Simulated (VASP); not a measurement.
# Rh8Pb15 (a cell with a defect) in VASP: single point with PBE

Aim: the single point of Rh8Pb15 (a cell with a defect) with PBE.

All numbers are computed with VASP 6.6.1; they aren't measurements. Logs are shortened: lines on timing, memory, paths and dates and some standing lists are left out, and cuts for length are marked.

### Step 1. The cell of the first run

The cell holds a defect, 23 atoms: a = 10.974 Å, b = 10.974 Å, c = 5.487 Å, α = 106.21°, β = 106.21°, γ = 116.21°.

### Step 2. Single point, PBE

INCAR reads:

```
ALGO     = Normal         # electronic algorithm
EDIFF    = 1E-6           # SCF threshold, eV
ENCUT    = 400            # plane-wave cutoff, eV
GGA      = PE             # functional
GGA_COMPAT= False        
ISIF     = 2              # what is computed and relaxed
ISMEAR   = -1             # smearing method
LASPH    = True           # aspherical terms in the spheres
LCHARG   = False          # write CHGCAR
LREAL    = False          # projectors in reciprocal space
LWAVE    = False          # write WAVECAR
NBANDS   = 182            # bands
NELM     = 120            # most SCF steps
PREC     = Accurate       # precision mode
SIGMA    = 0.1            # smearing width, eV
```

KPOINTS reads:

```
k-points
0
Gamma
  2 2 3
```

POSCAR reads:

```
Rh8Pb15
1.0
   -6.5881820000      6.5881820000      5.7977180000
    6.5881820000     -6.5881820000      5.7977180000
    3.2940910000      3.2940910000     -2.8988590000
Rh Pb
8 15
Direct
    0.1249764127      0.1245120964     -0.0050957912
    0.3750610614      0.3755730387     -0.0014696012
    0.1264662196      0.6241161782     -0.0013905202
    0.3707103943      0.8676727582     -0.0262347033
    0.6246163134      0.1259717707     -0.0012601352
    0.8829369711      0.3798179013      0.0233087064
    0.6261481670      0.6255525550      0.0021435352
    0.8734584782      0.8772542143     -0.0011878846
    0.0829773415      0.1714719368      0.4962815235
    0.1706169793      0.4185337795      0.1730984360
    0.4301958991      0.3205042573      0.4984608804
    0.3321159824      0.5800131261      0.8240126032
    0.0833842746      0.6671875909      0.4985489168
    0.1718619825      0.9209689441      0.1740331399
    0.4266143494      0.8527164972      0.4887534983
    0.8278776636      0.0860118499      0.8262522195
    0.3408963272      0.0846762501     -0.1590060809
    0.6659496272      0.4097041258      0.1562370317
    0.8980106236      0.3240027258      0.5083513176
    0.8296315324      0.5787397842      0.8230299345
    0.5791895804      0.6677615871      0.5008305781
    0.6645062149      0.9226426021      0.1708217836
    0.9173764874      0.8331321541      0.4986401408
```

Potentials or basis: VASP PAW PBE potentials, release 64 (Rh_pv, Pb_d).

On the command line:

```
$ cat potpaw_PBE.64/Rh_pv/POTCAR potpaw_PBE.64/Pb_d/POTCAR > POTCAR
$ mpirun -np 1 vasp_std > vasp.out
```

OUTCAR:

```text
EDIFF = 1E-6
   ENCUT = 400
   GGA = PE
   ISIF = 2
   ISMEAR = -1
   LASPH = True
   LREAL = False
   NELM = 120
   PREC = Accurate

 ion  position               nearest neighbor table
   1  0.125  0.125  0.995-  23 2.84  10 2.86   9 2.86  14 2.86   9 2.87  17 2.89   2 2.90   8 2.90
                            16 2.92  11 2.94
   2  0.375  0.376  0.999-  12 2.84  10 2.84   9 2.86  21 2.86  17 2.88  18 2.88   7 2.89   1 2.90
                            11 2.93  11 2.93
   3  0.126  0.624  0.999-  10 2.86  12 2.86  13 2.86  13 2.86  20 2.89  14 2.89  19 2.89  15 2.89
                             6 2.90   4 2.90
   4  0.371  0.868  0.974-  13 2.77  15 2.79  17 2.80  22 2.81  12 2.83  15 2.87   5 2.90  14 2.90
                             3 2.90
   5  0.625  0.126  0.999-  17 2.77  18 2.77  19 2.78  15 2.78  22 2.81  16 2.81   4 2.90   6 2.90
[... 9 lines left out ...]
  10  0.171  0.419  0.173-   6 2.83   2 2.84   3 2.86   1 2.86  12 3.03  12 3.31  16 3.33  13 3.48
                             9 3.49  19 3.52  21 3.57   9 3.57  11 3.66  15 3.80  19 3.85
  11  0.430  0.321  0.498-   2 2.93   2 2.93   7 2.94   1 2.94  17 3.35  18 3.35  21 3.41   9 3.41
                            20 3.50  14 3.50  18 3.56  17 3.56  10 3.66  12 3.66
  12  0.332  0.580  0.824-   4 2.83   2 2.84   3 2.86   7 2.86  10 3.03  10 3.31  22 3.33  13 3.48
                            21 3.49  15 3.52   9 3.57  21 3.57  11 3.66  19 3.80  15 3.85
  13  0.083  0.667  0.499-   4 2.77   6 2.77   3 2.86   3 2.86  23 3.09  19 3.42  15 3.43  10 3.48
                            12 3.48  14 3.50  20 3.50  20 3.63  14 3.64  18 3.65  17 3.65
  14  0.172  0.921  0.174-   1 2.86   3 2.89   4 2.90   8 2.91  17 3.11  17 3.28  15 3.35  20 3.37
                             9 3.50  11 3.50  13 3.50  23 3.51  13 3.64  23 3.64
  15  0.427  0.853  0.489-   5 2.78   4 2.79   4 2.87   3 2.89  21 3.15  14 3.35  17 3.39  13 3.43
                            22 3.46  16 3.49  12 3.52  22 3.55  10 3.80  12 3.85
  16  0.828  0.086  0.826-   5 2.81   6 2.81   8 2.89   1 2.92  22 3.05  22 3.31  10 3.33  19 3.46
                            15 3.49   9 3.50  23 3.54  19 3.55  21 3.65   9 3.67
  17  0.341  0.085  0.841-   5 2.77   4 2.80   2 2.88   1 2.89  14 3.11  18 3.21  14 3.28  11 3.35
                            15 3.39  11 3.56   9 3.59  13 3.65  23 3.69
  18  0.666  0.410  0.156-   5 2.77   6 2.80   2 2.88   7 2.89  20 3.11  17 3.21  20 3.29  11 3.35
                            19 3.39  11 3.56  21 3.59  13 3.65  23 3.69
  19  0.898  0.324  0.508-   5 2.78   6 2.79   6 2.87   3 2.89   9 3.15  20 3.35  18 3.39  13 3.42
                            16 3.46  22 3.50  10 3.52  16 3.55  12 3.80  10 3.85
  20  0.830  0.579  0.823-   7 2.86   3 2.89   6 2.90   8 2.91  18 3.11  18 3.29  19 3.35  14 3.37
                            21 3.50  11 3.50  13 3.50  23 3.51  13 3.63  23 3.64
  21  0.579  0.668  0.501-   2 2.86   7 2.86   8 2.86   7 2.87  15 3.15  23 3.34  11 3.41  12 3.49
                            22 3.50  20 3.50  10 3.57  12 3.57  18 3.59  16 3.65  22 3.67
  22  0.665  0.923  0.171-   5 2.81   4 2.81   8 2.89   7 2.92  16 3.05  16 3.31  12 3.33  15 3.46
                            19 3.50  21 3.50  23 3.54  15 3.55   9 3.65  21 3.67
  23  0.917  0.833  0.499-   7 2.84   1 2.84   8 2.86   8 2.86  13 3.09  21 3.34   9 3.34  14 3.51
                            20 3.51  16 3.54  22 3.54  20 3.64  14 3.64  18 3.69  17 3.69

  Warning from LATTYP: Got some problem with cell dimensions!
  Tried to take original basis but could not verify dimensions!
  LATTYP: Found a base centered monoclinic cell.
 ALAT       =    10.9736875360
 B/A-ratio  =     1.6980793931
 C/A-ratio  =     0.5000000000
 COS(beta)  =    -0.4417368127

  Lattice vectors:

 A1 = (   3.2940910000,  -9.8822730000,  -2.8988590000)
 A2 = (  -9.8822730000,   3.2940910000,  -2.8988590000)
 A3 = (   3.2940910000,   3.2940910000,  -2.8988590000)

Analysis of symmetry for initial positions (statically):
=====================================================================
 Subroutine PRICEL returns:
 Original cell was already a primitive cell.

 Routine SETGRP: Setting up the symmetry group for a
 base centered monoclinic supercell.

 Subroutine GETGRP returns: Found  1 space group operations
 (whereof  1 operations were pure point group operations)
 out of a pool of  4 trial point group operations.

The static configuration has the point symmetry C_1 .

Analysis of symmetry for dynamics (positions and initial velocities):
=====================================================================
 Subroutine PRICEL returns:
 Original cell was already a primitive cell.

 Routine SETGRP: Setting up the symmetry group for a
 base centered monoclinic supercell.

 Subroutine GETGRP returns: Found  1 space group operations
 (whereof  1 operations were pure point group operations)
 out of a pool of  4 trial point group operations.

The dynamic configuration has the point symmetry C_1 .

 Subroutine INISYM returns: Found  1 space group operations
 (whereof  1 operations are pure point group operations),
 and found     1 'primitive' translations

----------------------------------------------------------------------------------------

                                     Primitive cell

  volume of cell :     503.2900

  direct lattice vectors                    reciprocal lattice vectors
    -6.588182000  6.588182000  5.797718000     0.000000000  0.075893471  0.086240828
     6.588182000 -6.588182000  5.797718000     0.075893471  0.000000000  0.086240828
[... 61 lines left out ...]
 Grid dimensions read from file:
 generate k-points for:    2    2    3

 Generating k-lattice:

  Cartesian coordinates                     Fractional coordinates (reciprocal lattice)
     0.000000000  0.037946736  0.043120414     0.500000000 -0.000000000  0.000000000
     0.037946736  0.000000000  0.043120414    -0.000000000  0.500000000  0.000000000
     0.050595647  0.050595647  0.000000000     0.000000000  0.000000000  0.333333333

  Length of vectors
     0.057439750  0.057439750  0.071553051

  Shift w.r.t. Gamma in fractional coordinates (k-lattice)
     0.000000000  0.000000000  0.000000000

 Subroutine IBZKPT returns following result:
 ===========================================

 Found      8 irreducible k-points:

 Following reciprocal coordinates:
            Coordinates               Weight
  0.000000  0.000000  0.000000      1.000000
  0.500000  0.000000  0.000000      1.000000
  0.000000  0.500000  0.000000      1.000000
  0.500000  0.500000 -0.000000      1.000000
  0.000000  0.000000  0.333333      2.000000
  0.500000  0.000000  0.333333      2.000000
  0.000000  0.500000 -0.333333      2.000000
  0.500000  0.500000  0.333333      2.000000
   k-points           NKPTS =      8   k-points in BZ     NKDIM =      8   number of bands    NBANDS=    182
   number of dos      NEDOS =    301   number of ions     NIONS =     23
   total plane-waves  NPLWV = 186624
   dimension x,y,z NGX =    72 NGY =   72 NGZ =   36
   dimension x,y,z NGXF=   144 NGYF=  144 NGZF=   72
   ions per type =               8  15
   NGX,Y,Z   is equivalent  to a cutoff of  10.91, 10.91, 10.91 a.u.
   NGXF,Y,Z  is equivalent  to a cutoff of  21.82, 21.82, 21.82 a.u.
 SYSTEM =  unknown system
   PREC   = accura    normal or accurate (medium, high low for compatibility)
   ISTART =      0    job   : 0-new  1-cont  2-samecut
   ICHARG =      2    charge: 1-file 2-atom 10-const
   ISPIN  =      1    spin polarized calculation?
   LNONCOLLINEAR =      F non collinear calculations
   LSORBIT =      F    spin-orbit coupling
   LASPH  =      T    aspherical Exc in radial PAW
   ENCUT  =  400.0 eV  29.40 Ry    5.42 a.u.  17.90 17.90  8.95*2*pi/ulx,y,z
   NELM   =    120;   NELMIN=  2; NELMDL= -5     # of ELM steps
   EDIFF  = 0.1E-05   stopping-criterion for ELM
   LREAL  =      F    real-space projection
   EDIFFG = 0.1E-04   stopping-criterion for IOM
   NSW    =      0    number of steps for IOM
   IBRION =     -1    ionic relax: 0-MD 1-quasi-New 2-CG
   NFREE  =      0    steps in history (QN), initial steepest desc. (CG)
   ISIF   =      2    stress and relaxation
   ISYM   =      2    0-nonsym 1-usesym 2-fastsym
   POTIM  = 0.5000    time-step for ionic-motion
   TEBEG  =    0.0;   TEEND  =   0.0 temperature during run
   PSTRESS=    0.0 pullay stress
   NELECT =     330.0000    total number of electrons
   NUPDOWN=      -1.0000    fix difference up-down
   EMIN   =  10.00;   EMAX   =-10.00  energy-range for DOS
   EFERMI =   0.00;   METHOD = LEGACY
   ISMEAR =    -1;   SIGMA  =   0.10  broadening in eV -4-tet -1-fermi 0-gaus
   EFERMI_NEDOS =   21; number of points for ismear=-14 and -15
   IALGO  =     38    algorithm
   IMIX   =      4    mixing-type and parameters
     AMIX     =   0.40;   BMIX     =  1.00
     AMIX_MAG =   1.60;   BMIX_MAG =  1.00
  volume/ion in A,a.u.               =      21.88       147.67
  Fermi-wavevector in a.u.,A,eV,Ry     =   1.422242  2.687647 27.521474  2.022771
  Thomas-Fermi vector in A             =   2.542966
   LORBIT       =      0    0 simple, 1 ext, 2 COOP (PROOUT), +10 PAW based schemes
   GGA     = PE    functional components
   LHFCALC =     F    Hartree Fock is set to
   AEXX    =    0.0000 exact exchange contribution
   IVDW    =     0    specifies the selected vdW correction
   LEPSILON=     F    determine dielectric tensor
   LRPA    =     F    only Hartree local field effects (RPA)
 non-spin polarized calculation
  energy-cutoff  :      400.00
  volume of cell :      503.29
 maximum number of plane-waves:      9176
 NGX is ok and might be reduce to    72
   NGX = 35   NGY = 35   NGZ = 17

 number of electron     330.0000043 magnetization

 Free energy of the ion-electron system (eV)
  ---------------------------------------------------
  ext. energy  EPLUGINS =         0.00000000
  ---------------------------------------------------
  free energy    TOTEN  =      -111.26290924 eV

  energy without entropy =     -110.83443860  energy(sigma->0) =     -111.04867392

 E-fermi :   9.3182     XC(G=0): -11.5386

 val. band max:        9.3077972625   @ k =   0.5000   0.0000   0.3333
 cond. band min:       9.3273721622   @ k =   0.5000   0.5000  -0.0000
 fundamental gap:      0.0195748997
 Fermi energy:         9.3181876870

 k-point     1 :       0.0000    0.0000    0.0000
  band No.  band energies     occupation
      1     -36.6814      2.00000
      2     -36.6346      2.00000
      3     -36.5987      2.00000
      4     -36.5841      2.00000
      5     -36.5813      2.00000
      6     -36.5786      2.00000
[... 1429 lines left out ...]
    176      11.4679      0.00000
    177      11.9275      0.00000
 [bands above 177 left out]

------------------------ aborting loop because EDIFF is reached ----------------------------------------

  FORCE on cell =-STRESS in cart. coord.  units (eV):
  Direction    XX          YY          ZZ          XY          YZ          ZX
  --------------------------------------------------------------------------------------
  -------------------------------------------------------------------------------------
  Total       19.6071282     19.6163262     17.1815883      2.9012958      0.8929089      0.8884888
  in kB       62.4174915     62.4467727     54.6960080      9.2360087      2.8424935      2.8284226
  external PRESSURE =      59.8534241 kB  Pullay stress =       0.0000000 kB

 VOLUME and BASIS-vectors are now :
 -----------------------------------------------------------------------------
  energy-cutoff  :      400.00
  volume of cell :      503.29
      direct lattice vectors                 reciprocal lattice vectors
    -6.588182000  6.588182000  5.797718000     0.000000000  0.075893471  0.086240828
     6.588182000 -6.588182000  5.797718000     0.075893471  0.000000000  0.086240828
     3.294091000  3.294091000 -2.898859000     0.151786942  0.151786942  0.000000000

 POSITION                                       TOTAL-FORCE (eV/Angst)
 -----------------------------------------------------------------------------------
      3.27425      3.28036     -1.43762        -0.000377     -0.002207     -0.002784
      3.29262      3.28588      1.45737         0.008204     -0.008467     -0.000249
      6.56812      0.01090      1.45684        -0.006743      0.005332      0.001270
      6.48175     -0.06641      4.35699         0.000257      0.007040     -0.007018
      0.00478      6.57510      1.45649        -0.004983      0.003185      0.001961
     -3.23786      3.39142      7.25353        -0.005146     -0.003051      0.005810
[... 15 lines left out ...]
      2.26335     -1.13795      8.70665        -0.006273      0.003184      0.003035
      1.08755      2.19758      8.70347        -0.005813      0.006407      0.002950
 -----------------------------------------------------------------------------------
    total drift:                                0.000657      0.000173     -0.001163

  FREE ENERGIE OF THE ION-ELECTRON SYSTEM (eV)
  ---------------------------------------------------
  free  energy   TOTEN  =      -111.2629092429 eV

  energy  without entropy=     -110.8344385994  energy(sigma->0) =     -111.04867392
```

Wall time 30 min (1 thread of Intel Xeon 8259CL, shared host); peak memory 0.62 GiB.

What came out:

```yaml
Free_energy: -111.2629 eV
Pressure: 6.0 GPa
Largest_force: 0.012 eV/Å
Band_gap_on_the_k_mesh: zero (bands 165 and 166 overlap by 0.35 eV)
```

Forces in eV/Å, atoms in the order of the input:
```
Rh   0.000 -0.002 -0.003
Rh   0.008 -0.008  0.000
Rh  -0.007  0.005  0.001
Rh   0.000  0.007 -0.007
Rh  -0.005  0.003  0.002
Rh  -0.005 -0.003  0.006
Rh   0.004 -0.003  0.003
Rh  -0.001 -0.003  0.000
Pb   0.008 -0.005  0.002
Pb  -0.002  0.009 -0.001
Pb   0.005 -0.002 -0.003
Pb  -0.008  0.000  0.000
Pb  -0.002  0.001 -0.001
Pb   0.012 -0.003 -0.001
Pb   0.002  0.001  0.001
Pb  -0.001  0.007 -0.001
Pb  -0.005 -0.003  0.001
Pb  -0.001  0.003  0.001
Pb   0.001 -0.001 -0.003
Pb   0.003 -0.008  0.001
Pb   0.005 -0.006 -0.006
Pb  -0.006  0.003  0.003
Pb  -0.006  0.006  0.003
```

Stress tensor (GPa, compression positive):
```
6.24 0.92 0.28
0.92 6.24 0.28
0.28 0.28 5.47
```

Levels at points of the mesh, in eV from the Fermi level:
| k point | band 162 | band 163 | band 164 | band 165 | band 166 | band 167 | band 168 | band 169 |
| --- | --- | --- | --- | --- | --- | --- | --- | --- |
| (0.00, 0.00, 0.00) | -0.79 | -0.74 | -0.71 | -0.51 | -0.32 | 0.40 | 0.49 | 0.75 |
| (0.50, 0.00, 0.00) | -0.51 | -0.41 | -0.30 | -0.25 | -0.10 | 0.12 | 0.52 | 0.61 |
| (0.00, 0.50, 0.00) | -0.51 | -0.41 | -0.30 | -0.25 | -0.10 | 0.12 | 0.52 | 0.61 |
| (0.50, 0.50, 0.00) | -0.69 | -0.59 | -0.31 | -0.28 | 0.01 | 0.05 | 0.45 | 0.54 |

Caveat: the k points lie up to 0.43 Å⁻¹ apart; spin-orbit coupling is left out, which moves the levels of the heavy elements.
